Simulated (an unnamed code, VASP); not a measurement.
**NiO2 in two plane-wave programs**

One calculation is typed for both programs; each brings its own data sets and cutoff. How far apart do they land? The cell is taken from a series of runs on this material, whose earlier steps may have relaxed, scaled, displaced or heated it; both programs get it as it stands.

Main program and level: unnamed code; plane waves, with VASP 6.6.1 beside it; single point at PBEsol, DFT+U and single point at PBEsol with D3(BJ), DFT+U.

**1. Starting point**

The cell holds 3 atoms: 2 O and 1 Ni. Its edges and angles: a = 2.770 Å, b = 2.770 Å, c = 16.881 Å, α = 90.0°, β = 90.0°, γ = 120.0°. It derives from NiO2. As first built, before any earlier steps moved the atoms (in the runner's words): kind sheets cut from a layered crystal; sheets 1. Vacuum lies along c.

Structure file:

```cif
data_structure
_symmetry_space_group_name_H-M 'P 1'
_symmetry_Int_Tables_number 1
_cell_length_a 2.7697
_cell_length_b 2.7697
_cell_length_c 16.8805
_cell_angle_alpha 90.000
_cell_angle_beta 90.000
_cell_angle_gamma 120.000
_cell_volume 112.14
loop_
_atom_site_label
_atom_site_type_symbol
_atom_site_fract_x
_atom_site_fract_y
_atom_site_fract_z
_atom_site_occupancy
O1 O 0.33333 0.66667 0.55629 1
O2 O 0.66667 0.33333 0.44371 1
Ni3 Ni 0.00000 0.00000 0.50000 1
```

**2. The unnamed code: single point, PBEsol, DFT+U**

The unnamed code runs on its default PAW (the set named soft_2) files.

With cell and atoms fixed, the geometry can't cause a difference; cores, projectors, grids and the points listed under the comparison can.

input.yaml reads:

```yaml
crystal:
  lattice:
    - [2.7696742781, 3.0e-10, 0.0]
    - [-1.3848371393, 2.3986082849, 0.0]
    - [0.0, 0.0, 16.8805057927]
  atoms:
    - { symbol: O, position: [0.3333333333, 0.6666666667, 0.5562860359] }
    - { symbol: Ni, position: [0.0, 0.0, 0.5], spin: 1.0 }
    - { symbol: O, position: [0.6666666667, 0.3333333333, 0.4437139641] }
magnetization:
  spin_polarized: true
kpoints:
  mp_grid: { grid: [18, 18, 1] }
scf:
  occupations: { method: fermi_dirac, width: 0.05 }
  n_extra_bands: 8
hamiltonian:
  xc: pbesol
  pseudopotentials: { kind: paw }
  hubbard: [{ species: Ni, l: d, u_eff: 6.2 }]
output:
  forces: true
  write_potential: true
  volumetric_format: []
  efg: { contact_densities: true }
  dos:
    projected: true
    de: 0.05
    e_range: [-30, 12]
    method: { smearing: { sigma: 0.15, scheme: gaussian } }
  eigenstates:
    kpoints:
      - [0.33333333, 0.33333333, 0.0]
      - [0.31666667, 0.31666667, 0.0]
      - [0.3, 0.3, 0.0]
      - [0.28333333, 0.28333333, 0.0]
      - [0.26666667, 0.26666667, 0.0]
      - [0.25, 0.25, 0.0]
      - [0.23333333, 0.23333333, 0.0]
      - [0.21666667, 0.21666667, 0.0]
      - [0.2, 0.2, 0.0]
      - [0.18333333, 0.18333333, 0.0]
      - [0.16666667, 0.16666667, 0.0]
      - [0.15, 0.15, 0.0]
      - [0.13333333, 0.13333333, 0.0]
      - [0.11666667, 0.11666667, 0.0]
      - [0.1, 0.1, 0.0]
      - [0.08333333, 0.08333333, 0.0]
      - [0.06666667, 0.06666667, 0.0]
      - [0.05, 0.05, 0.0]
      - [0.03333333, 0.03333333, 0.0]
      - [0.01666667, 0.01666667, 0.0]
      - [0.0, 0.0, 0.0]
      - [0.02777778, 0.0, 0.0]
      - [0.05555556, 0.0, 0.0]
      - [0.08333333, 0.0, 0.0]
      - [0.11111111, 0.0, 0.0]
      - [0.13888889, 0.0, 0.0]
      - [0.16666667, 0.0, 0.0]
      - [0.19444444, 0.0, 0.0]
      - [0.22222222, 0.0, 0.0]
      - [0.25, 0.0, 0.0]
      - [0.27777778, 0.0, 0.0]
      - [0.30555556, 0.0, 0.0]
      - [0.33333333, 0.0, 0.0]
      - [0.36111111, 0.0, 0.0]
      - [0.38888889, 0.0, 0.0]
      - [0.41666667, 0.0, 0.0]
      - [0.44444444, 0.0, 0.0]
      - [0.47222222, 0.0, 0.0]
      - [0.5, 0.0, 0.0]
      - [0.48333333, 0.03333333, 0.0]
      - [0.46666667, 0.06666667, 0.0]
      - [0.45, 0.1, 0.0]
      - [0.43333333, 0.13333333, 0.0]
      - [0.41666667, 0.16666667, 0.0]
      - [0.4, 0.2, 0.0]
      - [0.38333333, 0.23333333, 0.0]
      - [0.36666667, 0.26666667, 0.0]
      - [0.35, 0.3, 0.0]
    e_range: [-8.0, 4.0]
    unfold:
      supercell_matrix: [[1, 0, 0], [0, 1, 0], [0, 0, 1]]
      layers:
        axis: 3
        edges: [0.20734, 0.41468, 0.42949, 0.57051, 0.58532, 0.79266]
```

Started as:

```
$ dft run input.yaml --threads 2 --pin off --max-ram 4096MiB --backend cpu --events-out ev --progress --plain --runs-dir out
```

Numbers of over 12 decimals in the logs are rounded to 6 here.

What it wrote:

```text
O: projections on atomic orbitals take those of the free atom [He] 2s2 2p4, of charge +0.00 (hamiltonian.pseudopotentials.projection_atoms); the dataset's partial waves leave at most 1.9e-8 of an orbital's norm unspanned inside its sphere
Ni: projections on atomic orbitals take those of the free atom [Ne] 3s2 3p6 3d8 4s2, of charge +0.00 (hamiltonian.pseudopotentials.projection_atoms); the dataset's partial waves leave at most 1.6e-6 of an orbital's norm unspanned inside its sphere
scf.n_extra_bands = 8 over 15 filled bands (N_el = 30.0): the run solves 23 bands
Engine: dft, aarch64-unknown-linux-gnu
Pseudopotentials: kind: paw
Pseudopotential: O, paw, valence charge 6, recommended cutoff 420 eV (normal), O.paw
Pseudopotential: Ni, paw, valence charge 18, recommended cutoff 420 eV (normal), Ni.paw
Functional definition: PBEsol
  exchange = pbesol_x
  correlation = pbesol_c
Crystal: 3 atoms, lattice volume = 112.143 Å³
Basis set: ecut = 420 eV, 2217 PW (Γ), exchange–correlation on 40×40×240 points (8 copies of the dense FFT grid, shifted against one another)
Bands: 23, of which v1, the nominal top of the filled ones, is band 15 counted from 1 (14 counted from 0)
Symmetry: 12 space group operations
Space group: P-3m1 (ITA 164), of the structure as read, at distance tolerance 4.8e-5 Å
Magnetic group: BNS 164.85 (UNI 1315), of the structure as read, at distance tolerance 4.8e-5 Å
k-points: 37 of 324
Non-local potential: O, projectors of the file, l = 0: 2, l = 1: 2, l = 2: 1
Non-local potential: Ni, projectors of the file, l = 0: 3, l = 1: 2, l = 2: 3, l = 3: 1
PAW form: soft (Blöchl's): semilocal exchange-correlation on the pseudo side does not see the compensation charge
PAW frozen core: O, regenerated for the run's functional, and the local potential with it (the file was generated under x = pbe(κ = 0.804, μ = 0.219515), c = pbe(β = 0.066725))
PAW frozen core: Ni, regenerated for the run's functional, and the local potential with it (the file was generated under x = pbe(κ = 0.804, μ = 0.219515), c = pbe(β = 0.066725))
PAW one-centre angular grid: O, 110 points (default); XC on 64 Gauss nodes
PAW one-centre angular grid: Ni, 590 points (default); XC on 64 Gauss nodes
Initial density: superposition of atomic densities (neutral atoms: chi_scale 0, normalization atom)
Starting moments: Σ|m| = 1 μB on 1 of 3 sites
Initial wavefunctions: pseudopotential atomic-orbital guess
Functional: x = pbesol(κ = 0.804, μ = 0.123457), c = pbesol(β = 0.046)
SCF iter   1: F=—  HF=-6919.506190 eV  |F-HF|=—  |Δ(HF+E_count)|=         —  Δρ=4.72e-2 (↑4.72e-2 ↓3.94e-2)  dr2=2.63e0  dr2_m=7.80e-1  M=0.012 μB ∫|m|=0.655 μB  β_m=0.30  ethr=3.10e-3  ⟨swp⟩=6.9  Hψ=9315  notcnv=0  defer=9
preconditioner: auto → none  [insulator: Δε(μ)=0.263 eV  Ē_g=16.370 eV  σ=0.050 eV  W_gap=0.86  n_scr=10 (ndim 8)  ℏωp=16.4 eV  f_vac=0.718  D(μ)=0.24/eV (n_scr^D=2)  ε∞_Penn≈2.0]
SCF iter   2: F=—  HF=-6920.161000 eV  |F-HF|=—  |Δ(HF+E_count)|=   6.55e-1  Δρ=4.76e-2 (↑1.84e-2 ↓4.76e-2)  dr2=2.61e0  dr2_m=4.29e-1  M=0.000 μB ∫|m|=0.606 μB  β_m=0.30  ethr=3.10e-3  ⟨swp⟩=3.6  Hψ=4190  notcnv=0  defer=110
SCF iter   3: F=—  HF=-6920.232978 eV  |F-HF|=—  |Δ(HF+E_count)|=   7.20e-2  Δρ=2.99e-2 (↑2.99e-2 ↓1.98e-2)  dr2=8.52e-1  dr2_m=2.36e-1  M=0.000 μB ∫|m|=0.589 μB  β_m=0.30  ethr=3.10e-3  ⟨swp⟩=3.2  Hψ=3653  notcnv=0  defer=113
SCF iter   4: F=—  HF=-6920.364510 eV  |F-HF|=—  |Δ(HF+E_count)|=   1.32e-1  Δρ=1.30e-2 (↑1.19e-2 ↓1.30e-2)  dr2=2.82e-2  dr2_m=1.23e-1  M=0.000 μB ∫|m|=0.574 μB  β_m=0.30  ethr=2.84e-3  ⟨swp⟩=2.3  Hψ=2673  notcnv=0  defer=112
SCF iter   5: F=—  HF=-6920.462688 eV  |F-HF|=—  |Δ(HF+E_count)|=   9.82e-2  Δρ=8.96e-3 (↑8.96e-3 ↓7.42e-3)  dr2=5.18e-3  dr2_m=6.74e-2  M=0.000 μB ∫|m|=0.560 μB  β_m=0.30  ethr=9.39e-5  ⟨swp⟩=2.6  Hψ=3133  notcnv=0  defer=107
SCF iter   6: F=—  HF=-6920.520863 eV  |F-HF|=—  |Δ(HF+E_count)|=   5.82e-2  Δρ=7.46e-3 (↑7.46e-3 ↓5.09e-3)  dr2=1.04e-2  dr2_m=3.90e-2  M=0.000 μB ∫|m|=0.544 μB  β_m=0.30  ethr=1.73e-5  ⟨swp⟩=2.9  Hψ=2685  notcnv=0  defer=107
SCF iter   7: F=—  HF=-6920.557859 eV  |F-HF|=—  |Δ(HF+E_count)|=   3.70e-2  Δρ=8.53e-3 (↑2.84e-3 ↓8.53e-3)  dr2=6.67e-2  dr2_m=2.21e-2  M=0.000 μB ∫|m|=0.530 μB  β_m=0.30  ethr=1.73e-5  ⟨swp⟩=3.4  Hψ=3974  notcnv=0  defer=107
SCF iter   8: F=—  HF=-6920.564131 eV  |F-HF|=—  |Δ(HF+E_count)|=   6.27e-3  Δρ=5.22e-3 (↑5.22e-3 ↓2.51e-3)  dr2=9.63e-3  dr2_m=1.44e-2  M=0.000 μB ∫|m|=0.514 μB  β_m=0.30  ethr=1.73e-5  ⟨swp⟩=2.7  Hψ=4182  notcnv=0  defer=108
Mixer restart at iter 8: flushing history
spin-set hold released at iteration 8 (site moments contracting): the magnetisation degrees of freedom join the quasi-Newton model from the next iteration; the mixer history was flushed
[...]
SCF iter  17: F=—  HF=-6920.592153 eV  |F-HF|=—  |Δ(HF+E_count)|=   1.89e-3  Δρ=2.14e-4 (↑2.14e-4 ↓9.65e-5)  dr2=6.15e-5  dr2_m=9.03e-6  M=0.000 μB ∫|m|=0.045 μB  β_m=0.96  ethr=9.72e-8  ⟨swp⟩=4.3  Hψ=4205  notcnv=0  defer=108
SCF iter  18: F=—  HF=-6920.592220 eV  |F-HF|=—  |Δ(HF+E_count)|=   6.66e-5  Δρ=6.69e-5 (↑6.69e-5 ↓4.58e-5)  dr2=5.09e-6  dr2_m=1.73e-6  M=0.000 μB ∫|m|=0.013 μB  β_m=0.98  ethr=9.72e-8  ⟨swp⟩=3.0  Hψ=3406  notcnv=0  defer=106
SCF iter  19: F=—  HF=-6920.592228 eV  |F-HF|=—  |Δ(HF+E_count)|=   7.68e-6  Δρ=4.32e-5 (↑4.15e-5 ↓4.32e-5)  dr2=3.85e-6  dr2_m=4.34e-7  M=0.000 μB ∫|m|=0.002 μB  β_m=0.88  ethr=1.70e-8  ⟨swp⟩=2.8  Hψ=2994  notcnv=0  defer=106
SCF iter  20: F=—  HF=-6920.592227 eV  |F-HF|=—  |Δ(HF+E_count)|=   6.93e-7  Δρ=1.65e-5 (↑1.32e-5 ↓1.65e-5)  dr2=3.11e-7  dr2_m=1.96e-7  M=-0.000 μB ∫|m|=0.004 μB  β_m=0.91  ethr=1.28e-8  ⟨swp⟩=2.5  Hψ=2769  notcnv=0  defer=106
iter 21 did not close the SCF: its close was put off for a magnetic moment that had not settled (scf_convergence_deferred on its scf_iter line)
SCF iter  21: F=-6920.592228 eV  HF=-6920.592228 eV  |F-HF|=1.09e-8  |Δ(HF+E_count)|=   5.51e-7  Δρ=6.59e-6 (↑6.59e-6 ↓5.93e-6)  dr2=3.80e-8  dr2_m=3.04e-8  M=-0.000 μB ∫|m|=0.002 μB  β_m=0.88  ethr=3.33e-10  ⟨swp⟩=16.6  Hψ=15140  notcnv=0
iter 22 did not close the SCF: its close was put off for a magnetic moment that had not settled (scf_convergence_deferred on its scf_iter line)
SCF iter  22: F=-6920.592228 eV  HF=-6920.592228 eV  |F-HF|=3.51e-9  |Δ(HF+E_count)|=   1.33e-7  Δρ=1.34e-6 (↑1.34e-6 ↓1.32e-6)  dr2=5.29e-9  dr2_m=1.61e-10  M=-0.000 μB ∫|m|=0.000 μB  β_m=0.91  ethr=1.27e-10  ⟨swp⟩=8.8  Hψ=12372  notcnv=0
SCF iter  23: F=-6920.592228 eV  HF=-6920.592228 eV  |F-HF|=1.63e-10  |Δ(HF+E_count)|=  1.39e-10  Δρ=3.33e-7 (↑3.33e-7 ↓2.31e-7)  dr2=2.01e-10  dr2_m=1.73e-11  M=0.000 μB ∫|m|=0.000 μB  ethr=1.76e-11  ⟨swp⟩=6.9  Hψ=9317  notcnv=0
SCF 1 converged in 23 iterations: F = -6920.592228 eV  dr2 = 2.01e-10
  greatest PAW one-centre occupation: 1.000 electrons in one spin orbital (limit 2), on the Ni atom at site 1 (counted from 0), in its partial waves of l = 1
WARN: the starting moments were not kept: the SCF closed with an absolute magnetisation of 2.2e-5 μB, where they sum to 1 μB in size (1 site). That is at most 0.1 of that sum. Measured as dr2_m measures the in/out step, that magnetisation stands 4.4e-10 eV from none, at or under the dr2_threshold of 1.0e-7 eV: it is no larger than a step whose dr2_m would equal this threshold. The system may hold no moment; this SCF  [...]
WARN: The output density's exchange-correlation potential varies sharply where the density is thin. Do not read a vacuum level from v_tot or v_xc, or from such a field of the output density. On a cell that repeats whose density bears no net charge and no dipole along the vacuum's axis use v_es (v_loc + v_h of the components); under efield.dipole_correction with no amplitude use v_es + v_field, which holds any externa [...]
NSCF: frozen V_eff on 48 k-points
SCF converged after 23 iterations
Magnetization: 0.0000 μB (15.0000 up, 15.0000 down)
Absolute magnetization: 0.0000 μB (∫|ρ↑−ρ↓|, with the PAW one-centre terms)
Spin contamination: 0.0000 ħ² per cell (⟨S²⟩ above its minimum at these occupations)
Per-site moments (μB) at R_I (Å): [(-4.543347963992447e-6, 0.767271), (1.076328212521059e-5, 0.767271), (-4.54334796397561e-6, 0.767271)]
Free energy (F): -6920.592228 eV
Harris-Foulkes:  -6920.592228 eV  (|F-HF|=1.63e-10)
Internal energy: -6920.592228 eV  (E = F + TS)
E sigma→0 (E₀):  -6920.592228 eV
Fermi energy:    -3.594806 eV
--- Per-component energies (eV) ---
  E_band       = -848.315148
  E_kinetic    = 624.183065
  E_local      = -29393.484036  (includes V_loc(G=0)·N_el)
  E_nonlocal   = 725.292511
  E_hartree    = 14042.394398
  E_xc         = -228.811589
  E_vxc        = -294.447549  (∫ρ·V_xc dr)
  E_hubbard    = 3.173676  (on-site DFT+U / exact-exchange correction)
  E_vhub       = -19.076204  (the Hubbard potential's part of the band-sum identity)
  E_paw        = -1888.953515  (= ΣΔE_a)
  E_vpaw       = -575.577845  (= ΣTr[D̂ρ^β])
  E_aug_tail   = 0.004839  (compensation charges beyond the density's cutoff)
  E_ewald      = 9195.340557
  E_core_change = 0.267865  (= ΣΔE_core)
  E_smearing   = -0.000000  (= −TS)
  E_closure    = -0.000000  (closes the sum)
  Σ components = -6920.592228   (vs F -6920.592228, Δ=0.00e0)
--- Forces (eV/Å), atoms counted from 1 ---
  atom   1  O     -0.00000000     0.00000000     0.00602825
  atom   2  Ni    -0.00000000     0.00000000     0.00000000
  atom   3  O      0.00000000    -0.00000000    -0.00602825
  max |Σ_I F_I| component: 5.07e-28 eV/Å
--- PAW observables at the nuclei: V_zz in 10²¹ V/m², potentials from the cell's mean, atoms counted from 1 ---
  atom   1  O  V_zz =    -3.707085   η = 0.0000   by run symmetry: allowed
            electrostatic potential = -609.980971 V   contact ρ = 2147.361174 e/Å³   contact ρ_s (e/Å³): all electrons +0.000016, valence +0.000007
  atom   2  Ni V_zz =    -2.510523   η = 0.0000   by run symmetry: allowed
            electrostatic potential = -3553.293590 V   contact ρ = 130131.009059 e/Å³   contact ρ_s (e/Å³): all electrons -0.000003, valence +0.000031
  atom   3  O  V_zz =    -3.707085   η = 0.0000   by run symmetry: allowed
            electrostatic potential = -609.980971 V   contact ρ = 2147.361174 e/Å³   contact ρ_s (e/Å³): all electrons +0.000016, valence +0.000007
--- Band table (eV; the first three rows and the last of 74) ---
  k-point 0 ↑: bands = [... 11 lower, -5.3251, -5.2133, -4.8142, -4.8142, -1.4896, -1.4896, 3.5276, 4.0425, ... 4 higher]
  k-point 1 ↑: bands = [... 11 lower, -5.4427, -5.1442, -4.8231, -4.8164, -1.6008, -1.5101, 3.6296, 4.1192, ... 4 higher]
  k-point 2 ↑: bands = [... 11 lower, -5.7380, -4.9745, -4.8544, -4.8365, -1.8985, -1.5624, 3.9204, 4.3468, ... 4 higher]
  k-point 36 ↓: bands = [... 11 lower, -7.7023, -6.6779, -5.7732, -5.7732, -2.2247, -2.2247, 10.8763, 10.9944, ... 4 higher]
Occupation matrices written to <dir>
```

The job ended after 23 s (2 threads of Arm Neoverse V1, shared host; peak memory 0.53 GiB).

In the SCF lines HF is the Harris–Foulkes energy and dr2 the Hartree energy of the density residual, in eV; the loop may stop once dr2 is under the threshold and the program's other checks hold. Hψ counts applications of the Hamiltonian.

(Part 1 of 2 ends here.)

[Lines on the potential files, build, host, timing and source positions are cut from VASP's logs without a mark.]

[Logs are printed without paths, hosts, clocks, repeated set-up lines and the standing remarks that a program may print on its own settings, such as how far it seeks lower states.]

[Hosts, paths, dates, database ids (printed as entryN), source tags and the programs' standing remarks are cut or masked in the printed files.]
